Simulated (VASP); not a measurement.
# ZnSe (Stilleite) (I-4m2) in VASP: notebook

Runs on ZnSe (Stilleite). Level: LDA. Tasks: single point.

Program: VASP 6.6.1. These are calculated values, not measurements. Logs are shortened: lines on timing, memory, paths and dates and some standing lists are left out, and cuts for length are marked.

## 1. The cell of the first run

Symmetry: I-4m2, No. 119, tetragonal system. Conventional cell: a = 3.968 Å, b = 3.968 Å, c = 5.726 Å, α = 90.00°, β = 90.00°, γ = 90.00°. Around Zn (site symmetry -4m2) lie 4 Se at 2.45 Å. Se (site symmetry -4m2) has 4 Zn at 2.45 Å as nearest neighbours.

## 2. Single point, LDA (biaxial strain -1%)

Input file INCAR:

```
PREC     = Accurate       # precision mode
ENCUT    = 520            # plane-wave cutoff, eV
EDIFF    = 1E-6           # SCF threshold, eV
ISMEAR   = 0              # smearing method
SIGMA    = 0.01           # smearing width, eV
LREAL    = F              # projectors in reciprocal space
LASPH    = T              # aspherical terms in the spheres
NELM     = 80             # most SCF steps
ALGO     = Normal         # electronic algorithm
ISIF     = 2              # what is computed and relaxed
LWAVE    = F              # write WAVECAR
LCHARG   = F              # write CHGCAR
NBANDS   = 16             # bands
LUSENCCL = F
```

Input file KPOINTS:

```
Automatic mesh
0
Gamma
  6 6 6
```

Input file POSCAR:

```
ZnSe
1.0
    0.0000000000      2.8054620000      2.8629152324
    2.8054620000      0.0000000000      2.8629152324
    2.8054620000      2.8054620000      0.0000000000
Zn Se
1 1
Direct
    0.0000000000      0.0000000000      0.0000000000
    0.7500000000      0.7500000000      0.7500000000
```

Potentials or basis: VASP PAW LDA potentials, release 64 (Zn, Se).

Started as:

```
$ cat potpaw_LDA.64/Zn/POTCAR potpaw_LDA.64/Se/POTCAR > POTCAR
$ mpirun -np 1 vasp_std > vasp.out
```

OUTCAR:

```text
PREC = Accurate
   ENCUT = 520
   EDIFF = 1E-6
   ISMEAR = 0
   LREAL = F
   LASPH = T
   NELM = 80
   ISIF = 2

 ion  position               nearest neighbor table
   1  0.000  0.000  0.000-   2 2.45   2 2.45   2 2.45   2 2.45
   2  0.750  0.750  0.750-   1 2.45   1 2.45   1 2.45   1 2.45

  LATTYP: Found a body centered tetragonal cell.
 ALAT       =     3.9675224091
 C/A-ratio  =     1.4431753307

  Lattice vectors:

 A1 = (  -2.8054620000,   0.0000000000,   2.8629152324)
 A2 = (   2.8054620000,   0.0000000000,   2.8629152324)
 A3 = (   0.0000000000,   2.8054620000,  -2.8629152324)

Analysis of symmetry for initial positions (statically):
=====================================================================
 Subroutine PRICEL returns:
 Original cell was already a primitive cell.

 Routine SETGRP: Setting up the symmetry group for a
 body centered tetragonal supercell.

 Subroutine GETGRP returns: Found  8 space group operations
 (whereof  8 operations were pure point group operations)
 out of a pool of 16 trial point group operations.

The static configuration has the point symmetry D_2d.

Analysis of symmetry for dynamics (positions and initial velocities):
=====================================================================
 Subroutine PRICEL returns:
 Original cell was already a primitive cell.

 Routine SETGRP: Setting up the symmetry group for a
 body centered tetragonal supercell.

 Subroutine GETGRP returns: Found  8 space group operations
 (whereof  8 operations were pure point group operations)
 out of a pool of 16 trial point group operations.

The dynamic configuration has the point symmetry D_2d.

 Subroutine INISYM returns: Found  8 space group operations
 (whereof  8 operations are pure point group operations),
 and found     1 'primitive' translations

----------------------------------------------------------------------------------------

                                     Primitive cell

  volume of cell :      45.0658

  direct lattice vectors                    reciprocal lattice vectors
     0.000000000  2.805462000  2.862915232    -0.178223765  0.178223765  0.174647155
     2.805462000  0.000000000  2.862915232     0.178223765 -0.178223765  0.174647155
     2.805462000  2.805462000  0.000000000     0.178223765  0.178223765 -0.174647155

  length of vectors
     4.008353859  4.008353859  3.967522409     0.306641565  0.306641565  0.306641565

  position of ions in fractional coordinates (direct lattice)
     0.000000000  0.000000000  0.000000000
     0.750000000  0.750000000  0.750000000

  ion indices of the primitive-cell ions
   primitive index   ion index
                 1           1
                 2           2

----------------------------------------------------------------------------------------

 KPOINTS: Automatic mesh

Automatic generation of k-mesh.
 Grid dimensions read from file:
 generate k-points for:    6    6    6

 Generating k-lattice:

  Cartesian coordinates                     Fractional coordinates (reciprocal lattice)
    -0.029703961  0.029703961  0.029107859     0.166666667  0.000000000  0.000000000
     0.029703961 -0.029703961  0.029107859     0.000000000  0.166666667  0.000000000
     0.029703961  0.029703961 -0.029107859     0.000000000  0.000000000  0.166666667

  Length of vectors
     0.051106928  0.051106928  0.051106928

  Shift w.r.t. Gamma in fractional coordinates (k-lattice)
     0.000000000  0.000000000  0.000000000

 Subroutine IBZKPT returns following result:
 ===========================================

 Found     30 irreducible k-points:

 Following reciprocal coordinates:
            Coordinates               Weight
  0.000000  0.000000  0.000000      1.000000
  0.166667  0.000000  0.000000      8.000000
  0.333333  0.000000  0.000000      8.000000
  0.500000  0.000000  0.000000      4.000000
  0.166667  0.166667  0.000000      2.000000
  0.333333  0.166667  0.000000      8.000000
[... 16 lines left out ...]
  0.333333  0.000000  0.333333      4.000000
  0.500000  0.000000  0.333333     16.000000
 [... further k-points ...]
   k-points           NKPTS =     30   k-points in BZ     NKDIM =     30   number of bands    NBANDS=     16
   number of dos      NEDOS =    301   number of ions     NIONS =      2
   total plane-waves  NPLWV =  27000
   dimension x,y,z NGX =    30 NGY =   30 NGZ =   30
   dimension x,y,z NGXF=    60 NGYF=   60 NGZF=   60
   ions per type =               1   1
   NGX,Y,Z   is equivalent  to a cutoff of  12.44, 12.44, 12.57 a.u.
   NGXF,Y,Z  is equivalent  to a cutoff of  24.88, 24.88, 25.14 a.u.
 SYSTEM =  unknown system
   PREC   = accura    normal or accurate (medium, high low for compatibility)
   ISTART =      0    job   : 0-new  1-cont  2-samecut
   ICHARG =      2    charge: 1-file 2-atom 10-const
   ISPIN  =      1    spin polarized calculation?
   LNONCOLLINEAR =      F non collinear calculations
   LSORBIT =      F    spin-orbit coupling
   LASPH  =      T    aspherical Exc in radial PAW
   ENCUT  =  520.0 eV  38.22 Ry    6.18 a.u.   7.45  7.45  7.38*2*pi/ulx,y,z
   NELM   =     80;   NELMIN=  2; NELMDL= -5     # of ELM steps
   EDIFF  = 0.1E-05   stopping-criterion for ELM
   LREAL  =      F    real-space projection
   EDIFFG = 0.1E-04   stopping-criterion for IOM
   NSW    =      0    number of steps for IOM
   IBRION =     -1    ionic relax: 0-MD 1-quasi-New 2-CG
   NFREE  =      0    steps in history (QN), initial steepest desc. (CG)
   ISIF   =      2    stress and relaxation
   ISYM   =      2    0-nonsym 1-usesym 2-fastsym
   POTIM  = 0.5000    time-step for ionic-motion
   TEBEG  =    0.0;   TEEND  =   0.0 temperature during run
   PSTRESS=    0.0 pullay stress
   NELECT =      18.0000    total number of electrons
   NUPDOWN=      -1.0000    fix difference up-down
   EMIN   =  10.00;   EMAX   =-10.00  energy-range for DOS
   EFERMI =   0.00;   METHOD = LEGACY
   ISMEAR =     0;   SIGMA  =   0.01  broadening in eV -4-tet -1-fermi 0-gaus
   EFERMI_NEDOS =   21; number of points for ismear=-14 and -15
   IALGO  =     38    algorithm
   IMIX   =      4    mixing-type and parameters
     AMIX     =   0.40;   BMIX     =  1.00
     AMIX_MAG =   1.60;   BMIX_MAG =  1.00
  volume/ion in A,a.u.               =      22.53       152.06
  Fermi-wavevector in a.u.,A,eV,Ry     =   1.205637  2.278324 19.776893  1.453561
  Thomas-Fermi vector in A             =   2.341328
   LORBIT       =      0    0 simple, 1 ext, 2 COOP (PROOUT), +10 PAW based schemes
   GGA     = CA    functional components
   LHFCALC =     F    Hartree Fock is set to
   AEXX    =    0.0000 exact exchange contribution
   IVDW    =     0    specifies the selected vdW correction
   LEPSILON=     F    determine dielectric tensor
   LRPA    =     F    only Hartree local field effects (RPA)
 non-spin polarized calculation
 Gauss-broadening in eV      SIGMA  =   0.01
  energy-cutoff  :      520.00
  volume of cell :       45.07
 maximum number of plane-waves:      1243
 NGX is ok and might be reduce to    30
   NGX = 15   NGY = 15   NGZ = 15

 number of electron      18.0000001 magnetization

 Free energy of the ion-electron system (eV)
  ---------------------------------------------------
  ext. energy  EPLUGINS =         0.00000000
  ---------------------------------------------------
  free energy    TOTEN  =        -7.35054809 eV

  energy without entropy =       -7.35054809  energy(sigma->0) =       -7.35054809

 E-fermi :   1.7518     XC(G=0):  -9.7421

 val. band max:        1.6244867074   @ k =   0.0000   0.0000   0.0000
 cond. band min:       2.7028890254   @ k =   0.0000   0.0000   0.0000
 fundamental gap:      1.0784023179
 Fermi energy:         1.7518263466

 k-point     1 :       0.0000    0.0000    0.0000
  band No.  band energies     occupation
      1     -11.7536      2.00000
      2      -5.1240      2.00000
      3      -5.1149      2.00000
      4      -5.1149      2.00000
      5      -4.7530      2.00000
      6      -4.7487      2.00000
[... 8 lines left out ...]
     15      12.8936      0.00000
     16      13.2796      0.00000

 k-point     2 :       0.1667    0.0000    0.0000
  band No.  band energies     occupation
      1     -11.5746      2.00000
      2      -5.1041      2.00000
      3      -5.0928      2.00000
      4      -5.0877      2.00000
      5      -4.7539      2.00000
      6      -4.7514      2.00000
[... 8 lines left out ...]
     15      12.1252      0.00000
     16      12.4189      0.00000

 k-point     3 :       0.3333    0.0000    0.0000
  band No.  band energies     occupation
      1     -11.1720      2.00000
      2      -5.0521      2.00000
      3      -5.0418      2.00000
      4      -4.9469      2.00000
      5      -4.7456      2.00000
      6      -4.7430      2.00000
[... 8 lines left out ...]
     15      12.5977      0.00000
     16      12.6353      0.00000

 k-point     4 :       0.5000    0.0000    0.0000
  band No.  band energies     occupation
      1     -10.9415      2.00000
      2      -5.0368      2.00000
      3      -5.0249      2.00000
      4      -4.7350      2.00000
      5      -4.7301      2.00000
      6      -4.5873      2.00000
[... 8 lines left out ...]
     15      14.6024      0.00000
     16      14.7598      0.00000
[... 324 lines left out ...]
 k-point    22 :      -0.3333    0.5000    0.1667
  band No.  band energies     occupation
      1     -10.6755      2.00000
      2      -5.0217      2.00000
      3      -4.9008      2.00000
      4      -4.8247      2.00000
      5      -4.7384      2.00000
      6      -4.4798      2.00000
[... 8 lines left out ...]
     15      15.3278      0.00000
     16      15.6665      0.00000

 k-point    23 :       0.3333    0.0000    0.3333
  band No.  band energies     occupation
      1     -10.9674      2.00000
      2      -5.1110      2.00000
      3      -4.9504      2.00000
      4      -4.9348      2.00000
      5      -4.7451      2.00000
      6      -4.7131      2.00000
[... 8 lines left out ...]
     15      14.5170      0.00000
     16      16.7377      0.00000

 k-point    24 :       0.5000    0.0000    0.3333
  band No.  band energies     occupation
      1     -10.7341      2.00000
      2      -5.0534      2.00000
      3      -4.9092      2.00000
      4      -4.8740      2.00000
      5      -4.7150      2.00000
      6      -4.5840      2.00000
[... 8 lines left out ...]
     15      15.0531      0.00000
     16      15.8749      0.00000

 [... further k-points ...]
[... 5 lines left out ...]
  --------------------------------------------------------------------------------------
  -------------------------------------------------------------------------------------
  Total       -0.6248216     -0.6248216     -0.8593406      0.0000000      0.0000000     -0.0000000
  in kB      -22.2136202    -22.2136202    -30.5512274      0.0000000      0.0000000     -0.0000000
  external PRESSURE =     -24.9928226 kB  Pullay stress =       0.0000000 kB

 VOLUME and BASIS-vectors are now :
 -----------------------------------------------------------------------------
  energy-cutoff  :      520.00
  volume of cell :       45.07
      direct lattice vectors                 reciprocal lattice vectors
     0.000000000  2.805462000  2.862915232    -0.178223765  0.178223765  0.174647155
     2.805462000  0.000000000  2.862915232     0.178223765 -0.178223765  0.174647155
     2.805462000  2.805462000  0.000000000     0.178223765  0.178223765 -0.174647155

 POSITION                                       TOTAL-FORCE (eV/Angst)
 -----------------------------------------------------------------------------------
      0.00000      0.00000      0.00000        -0.000000     -0.000000     -0.000000
      4.20819      4.20819      4.29437         0.000000      0.000000      0.000000
 -----------------------------------------------------------------------------------
    total drift:                               -0.000000     -0.000000      0.000002

  FREE ENERGIE OF THE ION-ELECTRON SYSTEM (eV)
  ---------------------------------------------------
  free  energy   TOTEN  =        -7.3505480855 eV

  energy  without entropy=       -7.3505480855  energy(sigma->0) =       -7.35054809
```

It took 39 s on 1 × NVIDIA H100 80GB with 1 thread of AMD EPYC 7R13 (Zen 3), shared host; peak memory 1.2 GiB.

Results:

| Quantity | Value |
| --- | --- |
| Free energy | -7.3505 eV |
| Pressure | -2.5 GPa |
| Band gap on the k mesh | 1.08 eV, direct |

Stress tensor (GPa, compression positive):
```
-2.22  0.00  0.00
 0.00 -2.22  0.00
 0.00  0.00 -3.06
```

## 3. Single point, LDA (biaxial strain +1%)

Input file INCAR:

```
ALGO     = Normal         # electronic algorithm
EDIFF    = 1E-6           # SCF threshold, eV
ENCUT    = 520            # plane-wave cutoff, eV
ISIF     = 2              # what is computed and relaxed
ISMEAR   = 0              # smearing method
LASPH    = T              # aspherical terms in the spheres
LCHARG   = F              # write CHGCAR
LREAL    = F              # projectors in reciprocal space
LUSENCCL = F            
LWAVE    = F              # write WAVECAR
NBANDS   = 16             # bands
NELM     = 80             # most SCF steps
PREC     = Accurate       # precision mode
SIGMA    = 0.01           # smearing width, eV
```

Input file KPOINTS:

```
k-points
0
Gamma
  6 6 6
```

Input file POSCAR:

```
ZnSe
1.0
    0.0000000000      2.8621380000      2.8044814196
    2.8621380000      0.0000000000      2.8044814196
    2.8621380000      2.8621380000      0.0000000000
Zn Se
1 1
Direct
    0.0000000000      0.0000000000      0.0000000000
    0.7500000000      0.7500000000      0.7500000000
```

Potentials or basis: VASP PAW LDA potentials, release 64 (Zn, Se).

Started as:

```
$ cat potpaw_LDA.64/Zn/POTCAR potpaw_LDA.64/Se/POTCAR > POTCAR
$ mpirun -np 1 vasp_std > vasp.out
```

Wall time 39 s (1 × NVIDIA H100 80GB with 1 thread of AMD EPYC 7R13 (Zen 3), shared host); peak memory 1.2 GiB.

Results (log left out):

* Free energy: -7.3338 eV
* Pressure: -3.6 GPa
* Band gap on the k mesh: 0.98 eV, direct

Stress tensor (GPa, compression positive):
```
-3.87  0.00  0.00
 0.00 -3.87  0.00
 0.00  0.00 -3.08
```

Levels at points of the mesh, in eV from the valence-band top:
```tsv
k point	band 5	band 6	band 7	band 8	band 9	band 10	band 11	band 12	band 13	band 14
(0.00, 0.00, 0.00)	-6.35	-6.34	-0.07	-0.07	0.00	0.98	5.65	5.66	5.66	9.55
(0.50, 0.00, 0.00)	-6.32	-6.19	-5.28	-0.97	-0.85	2.30	6.16	6.32	8.28	10.62
(0.50, 0.50, 0.00)	-6.30	-6.15	-4.76	-2.29	-2.29	2.72	3.15	10.52	10.96	10.96
(0.50, 0.00, 0.50)	-6.30	-6.17	-4.87	-2.20	-2.16	2.81	3.34	10.33	10.85	11.07
```

(Continued in part 2 of 2.)
